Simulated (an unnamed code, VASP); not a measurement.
# Cross-check of HfN between VASP and the unnamed code, part 2 of 2

Wanted: the spread between two codes on one cell, functional and k mesh. The cell is taken from a series of runs on this material, whose earlier steps may have relaxed, scaled, displaced or heated it; both programs get it as it stands.

VASP 6.6.1 and the unnamed code.

So far: Set-up; the unnamed code: zone-centre phonons, PBEsol.

### Step 3. VASP: zone-centre phonons, PBEsol

Level of this step: PBEsol; plane waves and PAW (N, Hf_pv) (VASP).

The same cell, functional, mesh and smearing now go to VASP, with its own data sets.

Lines of VASP's logs that name or quote its potential files are left out.

Contents of INCAR:

```
SYSTEM = HfN
PREC = Accurate
ENCUT = 600
EDIFF = 1E-08
NELM = 120
ISMEAR = 1
SIGMA = 0.2
LREAL = .FALSE.
ALGO = Normal
GGA = PS
NBANDS = 13
LASPH = .TRUE.
LORBIT = 11
LWAVE = .FALSE.
LCHARG = .FALSE.
ISIF = 2
IBRION = 8
GGA_COMPAT = .FALSE.
KPAR = 2
```

Contents of POSCAR:

```
HfN
1.0
    0.0000000000      2.2541434791      2.2283063501
    2.2541434791      0.0000000000      2.2283063501
    2.2541434791      2.2541434791      0.0000000000
N Hf
1 1
Direct
    0.5000000000      0.5000000000      0.5000000000
    0.0000000000      0.0000000000      0.0000000000
```

Contents of KPOINTS:

```
Automatic mesh
0
Gamma
16 16 16
0 0 0
```

The projector-augmented-wave data sets are N and Hf_pv (PBE family, release 64).

The run is started by

```console
$ mpirun -np 2 vasp_std
```

Numbers of over 12 decimals in the logs are rounded to 6 here.

Log:

```text
[banner, memory and clock lines left out]
running    2 mpi-ranks, on    1 nodes
 distrk:  each k-point on    1 cores,    2 groups
 distr:  one band on    1 cores,    1 groups

 POSCAR found type information on POSCAR N Hf
 POSCAR found :  2 types and       2 ions
|                                                                             |
|               ----> ADVICE to this user running VASP <----                  |
|                                                                             |
|     You enforced a specific xc type in the INCAR file but a different       |
|     [... a line on the potential file left out ...]
|     I HOPE YOU KNOW WHAT YOU ARE DOING!                                     |
|                                                                             |

 LDA part: xc-table for (Slater+PW92), standard interpolation
 POSCAR, INCAR and KPOINTS ok, starting setup
 FFT: planning ... GRIDC
 FFT: planning ... GRID_SOFT
 FFT: planning ... GRID
 WAVECAR not read
 entering main loop
       N       E                     dE             d eps       ncg     rms          rms(c)
DAV:   1     0.433686308181E+02    0.43369E+02   -0.86661E+03  9074   0.122E+03
DAV:   2    -0.233286997791E+02   -0.66697E+02   -0.62235E+02 11873   0.270E+02
DAV:   3    -0.257085009984E+02   -0.23798E+01   -0.23635E+01 11210   0.431E+01
DAV:   4    -0.257203466858E+02   -0.11846E-01   -0.11832E-01 10018   0.335E+00
DAV:   5    -0.257204360909E+02   -0.89405E-04   -0.89401E-04 10878   0.256E-01    0.521E+01
DAV:   6    -0.230943337557E+02    0.26261E+01   -0.82428E+00 10833   0.233E+01    0.427E+01
DAV:   7    -0.230213465343E+02    0.72987E-01   -0.51007E-01  9979   0.641E+00    0.261E+01
DAV:   8    -0.229999583145E+02    0.21388E-01   -0.10573E-01 10989   0.294E+00    0.579E+00
DAV:   9    -0.229935323203E+02    0.64260E-02   -0.24847E-02 10702   0.125E+00    0.207E+00
DAV:  10    -0.229931804005E+02    0.35192E-03   -0.22330E-03 11078   0.437E-01    0.413E-01
DAV:  11    -0.229931318075E+02    0.48593E-04   -0.15321E-04 10508   0.127E-01    0.551E-02
DAV:  12    -0.229931311977E+02    0.60982E-06   -0.11270E-05 11528   0.296E-02    0.998E-03
DAV:  13    -0.229931309054E+02    0.29222E-06   -0.26593E-07 10808   0.527E-03    0.860E-03
DAV:  14    -0.229931308548E+02    0.50624E-07   -0.26720E-08 11036   0.151E-03    0.627E-03
DAV:  15    -0.229931308767E+02   -0.21863E-07   -0.11953E-08  5904   0.110E-03    0.603E-04
DAV:  16    -0.229931308798E+02   -0.31287E-08   -0.19588E-09  4622   0.528E-04
   1 F= -.22993131E+02 E0= -.22993139E+02  d E =0.250078E-04
 Linear response reoptimize wavefunctions to high precision
DAV:   1    -0.229931308788E+02    0.95270E-09   -0.13505E-10  5542   0.124E-04
DAV:   2    -0.229931308789E+02   -0.21828E-10   -0.16558E-11  4622   0.478E-05
 Linear response DOF=           4
 Linear response progress:
  Degree of freedom:   1/  4
       N       E                     dE             d eps       ncg     rms          rms(c)
RMM:   1    -0.231892230783E+00   -0.23189E+00    0.16248E-01 35795   0.296E+00
RMM:   2    -0.229622960282E+00    0.22693E-02   -0.34880E-03 25467   0.454E-01    0.593E-01
RMM:   3    -0.230512029038E+00   -0.88907E-03   -0.50848E-04 23060   0.144E-01    0.330E-01
RMM:   4    -0.231933220691E+00   -0.14212E-02   -0.39626E-04 22983   0.128E-01    0.459E-02
RMM:   5    -0.231885136700E+00    0.48084E-04   -0.13640E-05 27315   0.289E-02    0.176E-02
RMM:   6    -0.231850362215E+00    0.34774E-04   -0.70238E-07 27259   0.540E-03    0.118E-02
RMM:   7    -0.231840869646E+00    0.94926E-05   -0.75027E-08 27444   0.182E-03    0.546E-03
RMM:   8    -0.231840874059E+00   -0.44125E-08   -0.49153E-09 29263   0.453E-04    0.974E-04
 first order change of Fermi-energy  -0.57483E-04
 force on displaced ion       1 direction 1 : -11.888   0.000   0.000
 Linear response progress:
  Degree of freedom:   2/  4
       N       E                     dE             d eps       ncg     rms          rms(c)
RMM:   1    -0.233314838426E+00   -0.23331E+00    0.16032E-01 19807   0.299E+00
RMM:   2    -0.230409369378E+00    0.29055E-02   -0.36995E-03 14287   0.463E-01    0.665E-01
RMM:   3    -0.231315376062E+00   -0.90601E-03   -0.53106E-04 12941   0.147E-01    0.370E-01
RMM:   4    -0.232783439480E+00   -0.14681E-02   -0.41001E-04 12854   0.131E-01    0.485E-02
RMM:   5    -0.232736086061E+00    0.47353E-04   -0.13777E-05 15262   0.293E-02    0.190E-02
RMM:   6    -0.232697942989E+00    0.38143E-04   -0.79109E-07 15126   0.583E-03    0.125E-02
RMM:   7    -0.232688399345E+00    0.95436E-05   -0.82871E-08 15299   0.195E-03    0.561E-03
RMM:   8    -0.232687501343E+00    0.89800E-06   -0.54805E-09 16284   0.416E-04    0.142E-03
RMM:   9    -0.232688740598E+00   -0.12393E-05    0.27797E-10 15807   0.148E-04    0.593E-05
RMM:  10    -0.232688698424E+00    0.42174E-07    0.51575E-09 16514   0.246E-05    0.783E-05
RMM:  11    -0.232688624979E+00    0.73446E-07   -0.19928E-09 15993   0.704E-06    0.664E-06
RMM:  12    -0.232688627760E+00   -0.27813E-08   -0.70773E-09 13508   0.210E-06    0.456E-06
 first order change of Fermi-energy  -0.18311E-03
 force on displaced ion       1 direction 3 :   0.000   0.000 -13.573
 Linear response progress:
  Degree of freedom:   3/  4
       N       E                     dE             d eps       ncg     rms          rms(c)
RMM:   1    -0.209246590031E+00   -0.20925E+00    0.34581E+00 18636   0.115E+01
RMM:   2    -0.206072231900E+00    0.31744E-02   -0.26618E-02 24689   0.123E+00    0.589E-01
RMM:   3    -0.205517028358E+00    0.55520E-03   -0.65429E-04 30029   0.138E-01    0.317E-01
RMM:   4    -0.204997337899E+00    0.51969E-03   -0.71022E-05 32462   0.584E-02    0.138E-01
RMM:   5    -0.204714905463E+00    0.28243E-03   -0.13273E-05 33919   0.262E-02    0.138E-02
RMM:   6    -0.204727102561E+00   -0.12197E-04   -0.25159E-06 32456   0.998E-03    0.984E-03
RMM:   7    -0.204726198447E+00    0.90411E-06    0.53116E-06 35055   0.214E-03    0.738E-03
RMM:   8    -0.204724623292E+00    0.15752E-05    0.11323E-06 35225   0.685E-04    0.111E-03
RMM:   9    -0.204724175811E+00    0.44748E-06   -0.63690E-07 36295   0.256E-04    0.170E-04
RMM:  10    -0.204724197753E+00   -0.21942E-07   -0.71068E-07 36247   0.889E-05    0.225E-05
RMM:  11    -0.204724199626E+00   -0.18729E-08   -0.35393E-07 36256   0.383E-05    0.305E-06
RMM:  12    -0.204724189937E+00    0.96887E-08   -0.23823E-07 33274   0.186E-05    0.927E-06
RMM:  13    -0.204724188832E+00    0.11047E-08   -0.11937E-07 26771   0.942E-06    0.186E-05
RMM:  14    -0.204724187995E+00    0.83730E-09   -0.79950E-08 23768   0.545E-06    0.655E-07
 first order change of Fermi-energy   0.95108E-04
 force on displaced ion       2 direction 1 : -11.892   0.000   0.000
 Linear response progress:
  Degree of freedom:   4/  4
       N       E                     dE             d eps       ncg     rms          rms(c)
RMM:   1    -0.208269371232E+00   -0.20827E+00    0.35289E+00 10556   0.115E+01
RMM:   2    -0.205047491870E+00    0.32219E-02   -0.26679E-02 13912   0.123E+00    0.653E-01
RMM:   3    -0.204424706232E+00    0.62279E-03   -0.67921E-04 16643   0.142E-01    0.357E-01
RMM:   4    -0.203847789765E+00    0.57692E-03   -0.84904E-05 18024   0.653E-02    0.146E-01
RMM:   5    -0.203572910739E+00    0.27488E-03   -0.13783E-05 19026   0.267E-02    0.161E-02
RMM:   6    -0.203587321653E+00   -0.14411E-04   -0.28050E-06 17938   0.111E-02    0.116E-02
RMM:   7    -0.203586665817E+00    0.65584E-06    0.12053E-06 19523   0.234E-03    0.868E-03
RMM:   8    -0.203585461643E+00    0.12042E-05   -0.28655E-06 19691   0.731E-04    0.181E-03
RMM:   9    -0.203585045064E+00    0.41658E-06   -0.30714E-06 20162   0.278E-04    0.302E-04
RMM:  10    -0.203585075435E+00   -0.30371E-07   -0.18737E-06 20373   0.969E-05    0.133E-05
RMM:  11    -0.203585098324E+00   -0.22889E-07   -0.91992E-07 20192   0.412E-05    0.825E-06
RMM:  12    -0.203585099354E+00   -0.10296E-08   -0.48685E-07 18282   0.205E-05    0.160E-05
RMM:  13    -0.203585099897E+00   -0.54276E-09   -0.24070E-07 14434   0.106E-05    0.200E-05
RMM:  14    -0.203585103014E+00   -0.31169E-08   -0.14164E-07 13541   0.631E-06    0.296E-06
RMM:  15    -0.203585103755E+00   -0.74105E-09   -0.74313E-08 12285   0.388E-06    0.822E-07
 first order change of Fermi-energy   0.29069E-03
 force on displaced ion       2 direction 3 :   0.000   0.000 -13.572
 Linear response finished
```

Parts of OUTCAR (step 3):

```text
ion  position               nearest neighbor table
   1  0.500  0.500  0.500-   2 2.23   2 2.23   2 2.25   2 2.25   2 2.25   2 2.25
   2  0.000  0.000  0.000-   1 2.23   1 2.23   1 2.25   1 2.25   1 2.25   1 2.25

  LATTYP: Found a body centered tetragonal cell.
 ALAT       =     3.1878402797
 C/A-ratio  =     1.3980037609

 Subroutine GETGRP returns: Found 16 space group operations
 (whereof 16 operations were pure point group operations)

The static configuration has the point symmetry D_4h.

 Found    349 irreducible k-points:

   k-points           NKPTS =    349   k-points in BZ     NKDIM =    349   number of bands    NBANDS=     13

   dimension x,y,z NGX =    28 NGY =   28 NGZ =   28
   dimension x,y,z NGXF=    56 NGYF=   56 NGZF=   56

   ENCUT  =  600.0 eV  44.10 Ry    6.64 a.u.   6.33  6.33  6.37*2*pi/ulx,y,z

   NELECT =      15.0000    total number of electrons

 k-points in reciprocal lattice and weights: Automatic mesh
   0.00000000  0.00000000  0.00000000       0.000
   0.06250000 -0.00000000  0.00000000       0.002
   0.12500000 -0.00000000  0.00000000       0.002
   0.18750000 -0.00000000  0.00000000       0.002
   0.25000000 -0.00000000  0.00000000       0.002
   0.31250000 -0.00000000  0.00000000       0.002
   0.37500000 -0.00000000  0.00000000       0.002
   0.43750000 -0.00000000  0.00000000       0.002
   0.50000000 -0.00000000  0.00000000       0.001
[...]
-0.31250000  0.18750000  0.50000000       0.001
  -0.25000000  0.25000000  0.50000000       0.000

 average (electrostatic) potential at core
       1 -61.5205       2 -34.2245

  Total       -0.3269127     -0.3269127      0.5724094      0.0000000      0.0000000     -0.0000000
  in kB      -23.1299336    -23.1299336     40.4994666      0.0000000      0.0000000     -0.0000000
  external PRESSURE =      -1.9201335 kB  Pullay stress =       0.0000000 kB

  energy-cutoff  :      600.00
  volume of cell :       22.64
      direct lattice vectors                 reciprocal lattice vectors
     0.000000000  2.254143479  2.228306350    -0.221813742  0.221813742  0.224385664
     2.254143479  0.000000000  2.228306350     0.221813742 -0.221813742  0.224385664
     2.254143479  2.254143479  0.000000000     0.221813742  0.221813742 -0.224385664

 POSITION                                       TOTAL-FORCE (eV/Angst)
 -----------------------------------------------------------------------------------
      2.25414      2.25414      2.22831         0.000000      0.000000      0.000000
      0.00000      0.00000      0.00000        -0.000000     -0.000000      0.000000
 -----------------------------------------------------------------------------------
    total drift:                                0.000000      0.000000      0.000000

 Eigenvectors and eigenvalues of the dynamical matrix
 ----------------------------------------------------

   1 f  =   15.984647 THz   100.434501 2PiTHz  533.190439 cm-1    66.107159 meV
             X         Y         Z           dx          dy          dz
      2.254143  2.254143  2.228306     0.000000    0.000000    0.962948
      0.000000  0.000000  0.000000     0.000000    0.000000   -0.269687

   2 f  =   14.959797 THz    93.995178 2PiTHz  499.005121 cm-1    61.868722 meV
             X         Y         Z           dx          dy          dz
      2.254143  2.254143  2.228306     0.962934    0.000000    0.000000
      0.000000  0.000000  0.000000    -0.269737    0.000000    0.000000

   3 f  =   14.959797 THz    93.995178 2PiTHz  499.005121 cm-1    61.868722 meV
             X         Y         Z           dx          dy          dz
      2.254143  2.254143  2.228306     0.000000    0.962934    0.000000
      0.000000  0.000000  0.000000     0.000000   -0.269737    0.000000

   4 f/i=    0.000146 THz     0.000917 2PiTHz    0.004869 cm-1     0.000604 meV
             X         Y         Z           dx          dy          dz
      2.254143  2.254143  2.228306     0.000000    0.000000   -0.269687
      0.000000  0.000000  0.000000     0.000000    0.000000   -0.962948

   5 f/i=    0.000631 THz     0.003965 2PiTHz    0.021050 cm-1     0.002610 meV
             X         Y         Z           dx          dy          dz
      2.254143  2.254143  2.228306     0.000000   -0.269737    0.000000
      0.000000  0.000000  0.000000     0.000000   -0.962934    0.000000

   6 f/i=    0.000631 THz     0.003965 2PiTHz    0.021050 cm-1     0.002610 meV
             X         Y         Z           dx          dy          dz
      2.254143  2.254143  2.228306    -0.269737    0.000000    0.000000
      0.000000  0.000000  0.000000    -0.962934    0.000000    0.000000

 ELASTIC MODULI CONTR FROM IONIC RELAXATION (kBar)
 Direction    XX          YY          ZZ          XY          YZ          ZX
 --------------------------------------------------------------------------------
 XX           0.0000      0.0000      0.0000      0.0000      0.0000      0.0000
 YY           0.0000      0.0000      0.0000      0.0000      0.0000      0.0000
 ZZ           0.0000      0.0000      0.0000      0.0000      0.0000      0.0000
 XY           0.0000      0.0000      0.0000      0.0000      0.0000      0.0000
 YZ           0.0000      0.0000      0.0000      0.0000      0.0000      0.0000
 ZX           0.0000      0.0000      0.0000      0.0000      0.0000      0.0000
 --------------------------------------------------------------------------------
```

This run has no spin polarisation. Its electron count is odd, so without a moment it is a metal by construction.

### Step 4. Comparison

Known differences besides the potentials themselves: the data sets hold 31 valence electrons in the unnamed code (on its PAW soft_1 files) and 15 in VASP; the cutoff is 420 eV in the unnamed code and 600 eV in VASP; the unnamed code makes its cores anew for this functional, VASP keeps those of its PBE data sets. Total energies have different zeros and are not compared.

Both answers:

```
                  quantity  unnamed  VASP  difference
optical mode 1 to 2 (cm⁻¹)   497.4  499.0     -0.32 %
     optical mode 3 (cm⁻¹)   531.7  533.2     -0.28 %
```

Modes are paired by rising frequency, not by their patterns, so a pair may set unlike modes beside each other; they are those without the splitting of longitudinal modes.

### Step 5. Outcome

| Item | Value |
| --- | --- |
| r.m.s. difference of the optical zone-centre modes, each program's sorted by frequency (zone-centre phonons, PBEsol) | 1.5 cm⁻¹ |

The r.m.s. difference of the optical zone-centre modes, each program's sorted by frequency is 1.5 cm⁻¹ (zone-centre phonons, PBEsol). The data sets hold unlike numbers of valence electrons (31 in the unnamed code and 15 in VASP), so part of the differences may come from the potentials. How closely two codes agree says nothing of how well the functional describes the real material.

[Lines on the potential files, build, host, timing and source positions are cut from VASP's logs without a mark.]

[Logs are printed without paths, hosts, clocks, repeated set-up lines and the standing remarks that a program may print on its own settings, such as how far it seeks lower states.]

[Hosts, paths, dates, database ids (printed as entryN), source tags and the programs' standing remarks are cut or masked in the printed files.]

[VASP runs that did not converge can be left out without a line of their own.]
